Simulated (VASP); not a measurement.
# GaN (P1) in VASP: single point with r2SCAN

Aim: the single point of GaN with r2SCAN.

All numbers are computed with VASP 6.6.1; they aren't measurements. Logs are shortened: lines on timing, memory, paths and dates and some standing lists are left out, and cuts for length are marked.

### 1 The cell of the first run

The typed cell holds 4 atoms: a = 3.180 Å, b = 3.180 Å, c = 5.166 Å, α = 90.00°, β = 90.00°, γ = 120.00°.

### 2 Single point, r2SCAN (atoms moved at random)

POSCAR reads:

```
GaN
1.0
    3.1799996605      0.0000000000      0.0000000000
   -1.5899998303      2.7539604900      0.0000000000
    0.0000000000      0.0000000000      5.1660000000
Ga N
2 2
Direct
    0.2204869194      0.6902816203      0.0437087098
    0.5742058105      0.2471669950      0.5098531441
    0.4042001766      0.6353726844      0.3746735947
    0.8011070935      0.4271787003      0.8217645514
```

INCAR.step1 reads:

```
SYSTEM = GaN
ALGO = Normal
EDIFF = 1E-4
ENCUT = 520
GGA = PE
ISMEAR = 0
LASPH = .True.
LCHARG = .False.
LREAL = .False.
LWAVE = .True.
NBANDS = 26
NELM = 80
PREC = Accurate
SIGMA = 0.05
```

INCAR.step2 reads:

```
SYSTEM = GaN
ALGO = Normal
EDIFF = 1E-7
ENCUT = 520
ISIF = 2
ISMEAR = 0
ISTART = 1
LASPH = .True.
LCHARG = .True.
LELF = .True.
LMIXTAU = .True.
LREAL = .False.
LVHAR = .True.
LWAVE = .False.
METAGGA = R2SCAN
NBANDS = 26
NELM = 80
PREC = Accurate
SIGMA = 0.05
```

KPOINTS reads:

```
k-points
0
Gamma
  12 12 6
  0 0 0
```

Potentials or basis: VASP PAW PBE potentials, release 64 (Ga_d, N).

On the command line:

```
> cat potpaw_PBE.64/Ga_d/POTCAR potpaw_PBE.64/N/POTCAR > POTCAR
> cp INCAR.step1 INCAR
> mpirun -np 1 vasp_std > vasp.out
> cp INCAR.step2 INCAR
> mpirun -np 1 vasp_std > vasp.out
```

OUTCAR:

```text
SYSTEM = GaN
   EDIFF = 1E-7
   ENCUT = 520
   ISIF = 2
   ISMEAR = 0
   ISTART = 1
   LASPH = .True.
   LREAL = .False.
   METAGGA = R2SCAN
   NELM = 80
   PREC = Accurate

 ion  position               nearest neighbor table
   1  0.220  0.690  0.044-   4 1.64   3 1.84   2 2.87
   2  0.574  0.247  0.510-   3 1.72   4 1.74   3 1.87   1 2.87
   3  0.404  0.635  0.375-   2 1.72   1 1.84   2 1.87
   4  0.801  0.427  0.822-   1 1.64   2 1.74

  LATTYP: Found a hexagonal cell.
 ALAT       =     3.1799996605
 C/A-ratio  =     1.6245284753

  Lattice vectors:

 A1 = (   3.1799996605,   0.0000000000,   0.0000000000)
 A2 = (  -1.5899998303,   2.7539604900,   0.0000000000)
 A3 = (   0.0000000000,   0.0000000000,   5.1660000000)

Analysis of symmetry for initial positions (statically):
=====================================================================
 Subroutine PRICEL returns:
 Original cell was already a primitive cell.

 Routine SETGRP: Setting up the symmetry group for a
 hexagonal supercell.

 Subroutine GETGRP returns: Found  1 space group operations
 (whereof  1 operations were pure point group operations)
 out of a pool of 24 trial point group operations.

The static configuration has the point symmetry C_1 .

Analysis of symmetry for dynamics (positions and initial velocities):
=====================================================================
 Subroutine PRICEL returns:
 Original cell was already a primitive cell.

 Routine SETGRP: Setting up the symmetry group for a
 hexagonal supercell.

 Subroutine GETGRP returns: Found  1 space group operations
 (whereof  1 operations were pure point group operations)
 out of a pool of 24 trial point group operations.

The dynamic configuration has the point symmetry C_1 .

 Subroutine INISYM returns: Found  1 space group operations
 (whereof  1 operations are pure point group operations),
 and found     1 'primitive' translations

----------------------------------------------------------------------------------------

                                     Primitive cell

  volume of cell :      45.2417

  direct lattice vectors                    reciprocal lattice vectors
     3.179999661  0.000000000  0.000000000     0.314465442  0.181556708  0.000000000
    -1.589999830  2.753960490  0.000000000     0.000000000  0.363113416  0.000000000
[... 88 lines left out ...]
   NELM   =     80;   NELMIN=  2; NELMDL=  0     # of ELM steps
   EDIFF  = 0.1E-06   stopping-criterion for ELM
   LREAL  =      F    real-space projection
   EDIFFG = 0.1E-05   stopping-criterion for IOM
   NSW    =      0    number of steps for IOM
   IBRION =     -1    ionic relax: 0-MD 1-quasi-New 2-CG
   NFREE  =      0    steps in history (QN), initial steepest desc. (CG)
   ISIF   =      2    stress and relaxation
   ISYM   =      2    0-nonsym 1-usesym 2-fastsym
   POTIM  = 0.5000    time-step for ionic-motion
   TEBEG  =    0.0;   TEEND  =   0.0 temperature during run
   PSTRESS=    0.0 pullay stress
   NELECT =      36.0000    total number of electrons
   NUPDOWN=      -1.0000    fix difference up-down
   EMIN   =  10.00;   EMAX   =-10.00  energy-range for DOS
   EFERMI =   0.00;   METHOD = LEGACY
   ISMEAR =     0;   SIGMA  =   0.05  broadening in eV -4-tet -1-fermi 0-gaus
   EFERMI_NEDOS =   21; number of points for ismear=-14 and -15
   IALGO  =     38    algorithm
   IMIX   =      4    mixing-type and parameters
     AMIX     =   0.40;   BMIX     =  1.00
     AMIX_MAG =   1.60;   BMIX_MAG =  1.00
  volume/ion in A,a.u.               =      11.31        76.33
  Fermi-wavevector in a.u.,A,eV,Ry     =   1.517036  2.866783 31.312431  2.301399
  Thomas-Fermi vector in A             =   2.626346
   LORBIT       =      0    0 simple, 1 ext, 2 COOP (PROOUT), +10 PAW based schemes
   METAGGA = R2SCAN    functional components
   LHFCALC =     F    Hartree Fock is set to
   AEXX    =    0.0000 exact exchange contribution
   IVDW    =     0    specifies the selected vdW correction
   LEPSILON=     F    determine dielectric tensor
   LRPA    =     F    only Hartree local field effects (RPA)
 non-spin polarized calculation
 Gauss-broadening in eV      SIGMA  =   0.05
  energy-cutoff  :      520.00
  volume of cell :       45.24
 maximum number of plane-waves:      1236
   NGX = 11   NGY = 11   NGZ = 19

 number of electron      36.0000002 magnetization

 Free energy of the ion-electron system (eV)
  ---------------------------------------------------
  ext. energy  EPLUGINS =         0.00000000
  ---------------------------------------------------
  free energy    TOTEN  =       -40.00967829 eV

  energy without entropy =      -40.00967829  energy(sigma->0) =      -40.00967829

 E-fermi :   6.3084     XC(G=0): -12.6797

 val. band max:        6.0944257396   @ k =   0.0000   0.0000   0.5000
 cond. band min:       7.0466486435   @ k =   0.0000   0.0000   0.0000
 fundamental gap:      0.9522229039
 Fermi energy:         6.3084474836

 k-point     1 :       0.0000    0.0000    0.0000
  band No.  band energies     occupation
      1     -12.5685      2.00000
      2     -10.8806      2.00000
      3      -9.2883      2.00000
      4      -9.2643      2.00000
      5      -9.1567      2.00000
      6      -9.1278      2.00000
[... 685 lines left out ...]
     25      18.3588      0.00000
     26      19.2190      0.00000

 [... further k-points ...]

------------------------ aborting loop because EDIFF is reached ----------------------------------------

  FORCE on cell =-STRESS in cart. coord.  units (eV):
  Direction    XX          YY          ZZ          XY          YZ          ZX
  --------------------------------------------------------------------------------------
  -------------------------------------------------------------------------------------
  Total        6.8007797      4.6500416     10.4464661     -0.4406255      3.7720706      6.4971881
  in kB      240.8408271    164.6752158    369.9481004    -15.6041836    133.5830081    230.0895229
  external PRESSURE =     258.4880477 kB  Pullay stress =       0.0000000 kB

 VOLUME and BASIS-vectors are now :
 -----------------------------------------------------------------------------
  energy-cutoff  :      520.00
  volume of cell :       45.24
      direct lattice vectors                 reciprocal lattice vectors
     3.179999661  0.000000000  0.000000000     0.314465442  0.181556708  0.000000000
    -1.589999830  2.753960490  0.000000000     0.000000000  0.363113416  0.000000000
     0.000000000  0.000000000  5.166000000     0.000000000  0.000000000  0.193573364

 POSITION                                       TOTAL-FORCE (eV/Angst)
 -----------------------------------------------------------------------------------
     -0.39640      1.90101      0.22580         4.307399      2.520238      0.703530
      1.43298      0.68069      2.63390         2.624968     -1.761713      0.685429
      0.27511      1.74979      1.93556        -3.384930      2.076794     -2.469974
      1.86831      1.17643      4.24524        -3.547437     -2.835319      1.081015
 -----------------------------------------------------------------------------------
    total drift:                                0.008446     -0.014213      0.009494

  FREE ENERGIE OF THE ION-ELECTRON SYSTEM (eV)
  ---------------------------------------------------
  free  energy   TOTEN  =       -40.0096782879 eV

  energy  without entropy=      -40.0096782879  energy(sigma->0) =      -40.00967829
```

OUTCAR.step1:

```text
SYSTEM = GaN
   EDIFF = 1E-4
   ENCUT = 520
   GGA = PE
   ISMEAR = 0
   LASPH = .True.
   LREAL = .False.
   NELM = 80
[... 923 lines left out ...]
      1.43298      0.68069      2.63390         2.519881     -1.750226      0.607345
      0.27511      1.74979      1.93556        -3.223875      1.997945     -2.304797
      1.86831      1.17643      4.24524        -3.424488     -2.703218      0.942494
 -----------------------------------------------------------------------------------
    total drift:                                0.006498      0.001470      0.003058

  FREE ENERGIE OF THE ION-ELECTRON SYSTEM (eV)
  ---------------------------------------------------
  free  energy   TOTEN  =       -20.6713939530 eV

  energy  without entropy=      -20.6713939530  energy(sigma->0) =      -20.67139395
```

Run time: 15 min. Hardware: 1 thread of Intel Xeon Platinum 8375C at 2.90GHz (Ice Lake), shared host; peak memory 0.5 GiB.

Results:

```yaml
Free_energy: -40.0097 eV
Pressure: 25.8 GPa
Largest_force: 5.040 eV/Å
Band_gap_on_the_k_mesh: 0.95 eV (least direct gap 0.97 eV)
```

Forces on the atoms (eV/Å):
```
Ga   4.307  2.520  0.704
Ga   2.625 -1.762  0.685
N   -3.385  2.077 -2.470
N   -3.547 -2.835  1.081
```

Stress tensor (GPa, compression positive):
```
24.08 -1.56 23.01
-1.56 16.47 13.36
23.01 13.36 36.99
```

Levels at points of the mesh, in eV from the valence-band top:
```csv
k point,band 16,band 17,band 18,band 19,band 20,band 21
"(0.00, 0.00, 0.00)",-1.56,-0.38,-0.02,0.95,3.95,7.42
"(0.50, 0.00, 0.00)",-4.05,-3.85,-0.89,3.43,4.66,5.71
"(0.00, 0.50, 0.00)",-3.56,-2.75,-0.71,2.50,3.56,4.99
"(0.50, 0.50, 0.00)",-4.23,-3.03,-1.02,3.36,4.21,5.16
"(0.00, 0.00, 0.50)",-1.50,-0.73,0.00,3.03,3.97,7.26
"(0.50, 0.00, 0.50)",-3.08,-2.16,-1.14,2.22,3.47,5.90
"(0.00, 0.50, 0.50)",-3.79,-2.29,-0.91,2.83,4.31,5.68
"(0.50, 0.50, 0.50)",-3.20,-2.02,-1.03,2.32,3.10,6.65
```

Caveat: the cell differs from its parent crystal (atoms moved at random); the stress differs along the axes, from 16 to 37 GPa; the PAW data sets were made with another functional, which shifts forces and pressure a little. A k mesh can miss the band edges.
